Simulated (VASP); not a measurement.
# CaZn5 (P6/mmm) in VASP: a series of runs

CaZn5 is run at these levels: PBEsol; tasks: single point.

Everything below comes from runs of VASP 6.6.1. Logs are shortened: lines on timing, memory, paths and dates and some standing lists are left out, and cuts for length are marked.

## Step 1: The cell of the first run

The structure is hexagonal, space group P6/mmm (No. 191). Conventional cell: a = 5.333 Å, b = 5.333 Å, c = 4.152 Å, α = 90.00°, β = 90.00°, γ = 120.00°. Ca (site symmetry 6/mmm) has 18 Zn at 3.08 to 3.38 Å and 2 Ca at 4.15 Å within 4.2 Å. Within 3.4 Å of Zn (site symmetry mmm) lie 8 Zn at 2.58 to 2.67 Å and 4 Ca at 3.38 Å. Zn (site symmetry -6m2) has 9 Zn at 2.58 to 3.08 Å and 3 Ca at 3.08 Å within 3.4 Å.

## Step 2: Single point, PBEsol (strained)

Input file INCAR:

```
SYSTEM = CaZn5
ALGO     = Fast           ! electronic algorithm
EDIFF    = 1E-7           ! SCF threshold, eV
ENCUT    = 520            ! plane-wave cutoff, eV
GGA      = PS             ! functional
ISIF     = 2              ! what is computed and relaxed
ISMEAR   = 0              ! smearing method
LASPH    = .True.         ! aspherical terms in the spheres
LCHARG   = .False.        ! write CHGCAR
LREAL    = .False.        ! projectors in reciprocal space
LWAVE    = .False.        ! write WAVECAR
NBANDS   = 44             ! bands
NELM     = 80             ! most SCF steps
PREC     = Accurate       ! precision mode
SIGMA    = 0.1            ! smearing width, eV
```

Input file KPOINTS:

```
k-points
0
Gamma
  9 9 8
  0 0 0
```

Input file POSCAR:

```
CaZn5
1.0
    5.3333924717      0.0000000000      0.0000000000
   -2.6666962358      4.6188533688      0.0000000000
    0.0000000000      0.0000000000      4.1523827651
Ca Zn
1 5
Direct
    0.0000000000      0.0000000000      0.0000000000
    0.5000000000      0.0000000000      0.5000000000
    0.5000000000      0.5000000000      0.5000000000
    0.0000000000      0.5000000000      0.5000000000
    0.3333333333      0.6666666667      0.0000000000
    0.6666666667      0.3333333333      0.0000000000
```

Potentials or basis: VASP PAW PBE potentials, release 64 (Ca_sv, Zn).

Launch:

```bash
$ cat potpaw_PBE.64/Ca_sv/POTCAR potpaw_PBE.64/Zn/POTCAR > POTCAR
$ mpirun -np 1 vasp_std > vasp.out
```

OUTCAR:

```text
SYSTEM = CaZn5
   EDIFF = 1E-7
   ENCUT = 520
   GGA = PS
   ISIF = 2
   ISMEAR = 0
   LASPH = .True.
   LREAL = .False.
   NELM = 80
   PREC = Accurate

 ion  position               nearest neighbor table
   1  0.000  0.000  0.000-   5 3.08   6 3.08   5 3.08   6 3.08   6 3.08   5 3.08
   2  0.500  0.000  0.500-   5 2.58   6 2.58   5 2.58   6 2.58   3 2.67   3 2.67   4 2.67   4 2.67

   3  0.500  0.500  0.500-   5 2.58   6 2.58   5 2.58   6 2.58   2 2.67   2 2.67   4 2.67   4 2.67

   4  0.000  0.500  0.500-   5 2.58   6 2.58   5 2.58   6 2.58   2 2.67   2 2.67   3 2.67   3 2.67

   5  0.333  0.667  0.000-   2 2.58   2 2.58   4 2.58   4 2.58   3 2.58   3 2.58   1 3.08   1 3.08
                             1 3.08
   6  0.667  0.333  0.000-   2 2.58   2 2.58   4 2.58   4 2.58   3 2.58   3 2.58   1 3.08   1 3.08
                             1 3.08

  LATTYP: Found a hexagonal cell.
 ALAT       =     5.3333924717
 C/A-ratio  =     0.7785631354

  Lattice vectors:

 A1 = (   5.3333924717,   0.0000000000,   0.0000000000)
 A2 = (  -2.6666962358,   4.6188533688,   0.0000000000)
 A3 = (   0.0000000000,   0.0000000000,   4.1523827651)

Analysis of symmetry for initial positions (statically):
=====================================================================
 Subroutine PRICEL returns:
 Original cell was already a primitive cell.

 Routine SETGRP: Setting up the symmetry group for a
 hexagonal supercell.

 Subroutine GETGRP returns: Found 24 space group operations
 (whereof 24 operations were pure point group operations)
 out of a pool of 24 trial point group operations.

The static configuration has the point symmetry D_6h.

Analysis of symmetry for dynamics (positions and initial velocities):
=====================================================================
 Subroutine PRICEL returns:
 Original cell was already a primitive cell.

 Routine SETGRP: Setting up the symmetry group for a
 hexagonal supercell.

 Subroutine GETGRP returns: Found 24 space group operations
 (whereof 24 operations were pure point group operations)
 out of a pool of 24 trial point group operations.

The dynamic configuration has the point symmetry D_6h.

 Subroutine INISYM returns: Found 24 space group operations
 (whereof 24 operations are pure point group operations),
 and found     1 'primitive' translations

----------------------------------------------------------------------------------------

                                     Primitive cell

  volume of cell :     102.2905

  direct lattice vectors                    reciprocal lattice vectors
     5.333392472  0.000000000  0.000000000     0.187497921  0.108251975  0.000000000
    -2.666696236  4.618853369  0.000000000     0.000000000  0.216503950  0.000000000
     0.000000000  0.000000000  4.152382765     0.000000000  0.000000000  0.240825583

  length of vectors
     5.333392472  5.333392472  4.152382765     0.216503950  0.216503950  0.240825583

  position of ions in fractional coordinates (direct lattice)
     0.000000000  0.000000000  0.000000000
     0.500000000  0.000000000  0.500000000
     0.500000000  0.500000000  0.500000000
     0.000000000  0.500000000  0.500000000
     0.333333333  0.666666667  0.000000000
     0.666666667  0.333333333  0.000000000

  ion indices of the primitive-cell ions
   primitive index   ion index
                 1           1
                 2           2
                 3           3
                 4           4
                 5           5
                 6           6

----------------------------------------------------------------------------------------

 KPOINTS: k-points

Automatic generation of k-mesh.
 Grid dimensions read from file:
 generate k-points for:    9    9    8

 Generating k-lattice:

  Cartesian coordinates                     Fractional coordinates (reciprocal lattice)
     0.020833102  0.012027997  0.000000000     0.111111111  0.000000000  0.000000000
     0.000000000  0.024055994  0.000000000     0.000000000  0.111111111  0.000000000
     0.000000000  0.000000000  0.030103198     0.000000000  0.000000000  0.125000000

  Length of vectors
     0.024055994  0.024055994  0.030103198

  Shift w.r.t. Gamma in fractional coordinates (k-lattice)
     0.000000000  0.000000000  0.000000000

 Subroutine IBZKPT returns following result:
 ===========================================

 Found     60 irreducible k-points:

 Following reciprocal coordinates:
            Coordinates               Weight
  0.000000  0.000000  0.000000      1.000000
  0.111111  0.000000  0.000000      6.000000
  0.222222  0.000000  0.000000      6.000000
  0.333333 -0.000000  0.000000      6.000000
  0.444444  0.000000  0.000000      6.000000
  0.111111  0.111111  0.000000      6.000000
[... 16 lines left out ...]
  0.333333  0.222222  0.125000     24.000000
  0.333333  0.333333  0.125000      4.000000
 [... further k-points ...]
   k-points           NKPTS =     60   k-points in BZ     NKDIM =     60   number of bands    NBANDS=     44
   number of dos      NEDOS =    301   number of ions     NIONS =      6
   total plane-waves  NPLWV =  51200
   dimension x,y,z NGX =    40 NGY =   40 NGZ =   32
   dimension x,y,z NGXF=    80 NGYF=   80 NGZF=   64
   ions per type =               1   5
   NGX,Y,Z   is equivalent  to a cutoff of  12.47, 12.47, 12.81 a.u.
   NGXF,Y,Z  is equivalent  to a cutoff of  24.94, 24.94, 25.62 a.u.
 SYSTEM =  CaZn5
   PREC   = accura    normal or accurate (medium, high low for compatibility)
   ISTART =      0    job   : 0-new  1-cont  2-samecut
   ICHARG =      2    charge: 1-file 2-atom 10-const
   ISPIN  =      1    spin polarized calculation?
   LNONCOLLINEAR =      F non collinear calculations
   LSORBIT =      F    spin-orbit coupling
   LASPH  =      T    aspherical Exc in radial PAW
   ENCUT  =  520.0 eV  38.22 Ry    6.18 a.u.   9.92  9.92  7.72*2*pi/ulx,y,z
   NELM   =     80;   NELMIN=  2; NELMDL= -5     # of ELM steps
   EDIFF  = 0.1E-06   stopping-criterion for ELM
   LREAL  =      F    real-space projection
   EDIFFG = 0.1E-05   stopping-criterion for IOM
   NSW    =      0    number of steps for IOM
   IBRION =     -1    ionic relax: 0-MD 1-quasi-New 2-CG
   NFREE  =      0    steps in history (QN), initial steepest desc. (CG)
   ISIF   =      2    stress and relaxation
   ISYM   =      2    0-nonsym 1-usesym 2-fastsym
   POTIM  = 0.5000    time-step for ionic-motion
   TEBEG  =    0.0;   TEEND  =   0.0 temperature during run
   PSTRESS=    0.0 pullay stress
   NELECT =      70.0000    total number of electrons
   NUPDOWN=      -1.0000    fix difference up-down
   EMIN   =  10.00;   EMAX   =-10.00  energy-range for DOS
   EFERMI =   0.00;   METHOD = LEGACY
   ISMEAR =     0;   SIGMA  =   0.10  broadening in eV -4-tet -1-fermi 0-gaus
   EFERMI_NEDOS =   21; number of points for ismear=-14 and -15
   IALGO  =     68    algorithm
   IMIX   =      4    mixing-type and parameters
     AMIX     =   0.40;   BMIX     =  1.00
     AMIX_MAG =   1.60;   BMIX_MAG =  1.00
  volume/ion in A,a.u.               =      17.05       115.05
  Fermi-wavevector in a.u.,A,eV,Ry     =   1.442655  2.726223 28.317171  2.081253
  Thomas-Fermi vector in A             =   2.561151
   LORBIT       =      0    0 simple, 1 ext, 2 COOP (PROOUT), +10 PAW based schemes
   GGA     = PS    functional components
   LHFCALC =     F    Hartree Fock is set to
   AEXX    =    0.0000 exact exchange contribution
   IVDW    =     0    specifies the selected vdW correction
   LEPSILON=     F    determine dielectric tensor
   LRPA    =     F    only Hartree local field effects (RPA)
 non-spin polarized calculation
 RMM-DIIS sequential band-by-band and
 Gauss-broadening in eV      SIGMA  =   0.10
  energy-cutoff  :      520.00
  volume of cell :      102.29
 maximum number of plane-waves:      2775
 NGX is ok and might be reduce to    40
   NGX = 19   NGY = 19   NGZ = 15

 number of electron      69.9999974 magnetization

 Free energy of the ion-electron system (eV)
  ---------------------------------------------------
  ext. energy  EPLUGINS =         0.00000000
  ---------------------------------------------------
  free energy    TOTEN  =       -11.45561719 eV

  energy without entropy =      -11.43849222  energy(sigma->0) =      -11.44705471

 E-fermi :   2.9220     XC(G=0): -11.0821

 val. band max:        2.9172286969   @ k =   0.4444   0.1111   0.1250
 cond. band min:       2.9516515991   @ k =   0.3333   0.1111   0.5000
 fundamental gap:      0.0344229022
 Fermi energy:         2.9220060920

 k-point     1 :       0.0000    0.0000    0.0000
  band No.  band energies     occupation
      1     -37.6932      2.00000
      2     -18.8384      2.00000
      3     -18.8384      2.00000
      4     -18.7765      2.00000
      5      -6.8471      2.00000
      6      -5.3085      2.00000
[... 36 lines left out ...]
     43       8.9506      0.00000
     44       9.1963      0.00000

 k-point     2 :       0.1111    0.0000    0.0000
  band No.  band energies     occupation
      1     -37.6932      2.00000
      2     -18.8395      2.00000
      3     -18.8386      2.00000
      4     -18.7765      2.00000
      5      -6.7744      2.00000
      6      -5.2813      2.00000
[... 36 lines left out ...]
     43       7.9263      0.00000
     44       8.9388      0.00000

 k-point     3 :       0.2222    0.0000    0.0000
  band No.  band energies     occupation
      1     -37.6932      2.00000
      2     -18.8423      2.00000
      3     -18.8391      2.00000
      4     -18.7764      2.00000
      5      -6.5683      2.00000
      6      -5.2077      2.00000
[... 36 lines left out ...]
     43       7.9131      0.00000
     44       8.8340      0.00000

 k-point     4 :       0.3333   -0.0000    0.0000
  band No.  band energies     occupation
      1     -37.6931      2.00000
      2     -18.8454      2.00000
      3     -18.8396      2.00000
      4     -18.7764      2.00000
      5      -6.2729      2.00000
      6      -5.1176      2.00000
[... 882 lines left out ...]
     43       8.7108      0.00000
     44       8.7858      0.00000

 k-point    23 :       0.3333    0.2222    0.1250
  band No.  band energies     occupation
      1     -37.6927      2.00000
      2     -18.8451      2.00000
      3     -18.8415      2.00000
      4     -18.7831      2.00000
      5      -5.7628      2.00000
      6      -5.3751      2.00000
[... 36 lines left out ...]
     43       7.8046      0.00000
     44       8.3069      0.00000

 k-point    24 :       0.3333    0.3333    0.1250
  band No.  band energies     occupation
      1     -37.6927      2.00000
      2     -18.8436      2.00000
      3     -18.8436      2.00000
      4     -18.7831      2.00000
      5      -5.5461      2.00000
      6      -5.5461      2.00000
[... 36 lines left out ...]
     43       7.7122      0.00000
     44       8.1438      0.00000

 [... further k-points ...]
[... 5 lines left out ...]
  --------------------------------------------------------------------------------------
  -------------------------------------------------------------------------------------
  Total       -0.6149432     -0.6149432     -0.4357632     -0.0000000      0.0000000     -0.0000000
  in kB       -9.6318669     -9.6318669     -6.8253675     -0.0000000      0.0000000     -0.0000000
  external PRESSURE =      -8.6963671 kB  Pullay stress =       0.0000000 kB

 VOLUME and BASIS-vectors are now :
 -----------------------------------------------------------------------------
  energy-cutoff  :      520.00
  volume of cell :      102.29
      direct lattice vectors                 reciprocal lattice vectors
     5.333392472  0.000000000  0.000000000     0.187497921  0.108251975  0.000000000
    -2.666696236  4.618853369  0.000000000     0.000000000  0.216503950  0.000000000
     0.000000000  0.000000000  4.152382765     0.000000000  0.000000000  0.240825583

 POSITION                                       TOTAL-FORCE (eV/Angst)
 -----------------------------------------------------------------------------------
      0.00000      0.00000      0.00000         0.000000      0.000000      0.000000
      2.66670      0.00000      2.07619         0.000000      0.000000      0.000000
      1.33335      2.30943      2.07619         0.000000      0.000000      0.000000
     -1.33335      2.30943      2.07619        -0.000000      0.000000      0.000000
     -0.00000      3.07924      0.00000         0.000000      0.000000      0.000000
      2.66670      1.53962      0.00000        -0.000000     -0.000000      0.000000
 -----------------------------------------------------------------------------------
    total drift:                               -0.000000     -0.000000     -0.000000

  FREE ENERGIE OF THE ION-ELECTRON SYSTEM (eV)
  ---------------------------------------------------
  free  energy   TOTEN  =       -11.4556171920 eV

  energy  without entropy=      -11.4384922184  energy(sigma->0) =      -11.44705471
```

Wall time 3.8 min (1 thread of Intel Xeon 6975P-C (Granite Rapids), shared host); peak memory 0.36 GiB.

What came out:

```
Free energy            : -11.4556 eV
Pressure               : -0.9 GPa
Band gap on the k mesh : zero (bands 35 and 36 overlap by 2.16 eV)
```

Caveat: the cell differs from its parent crystal (strained); the PAW data sets were made with another functional, which shifts forces and pressure a little.

[end of part 1 of 2]
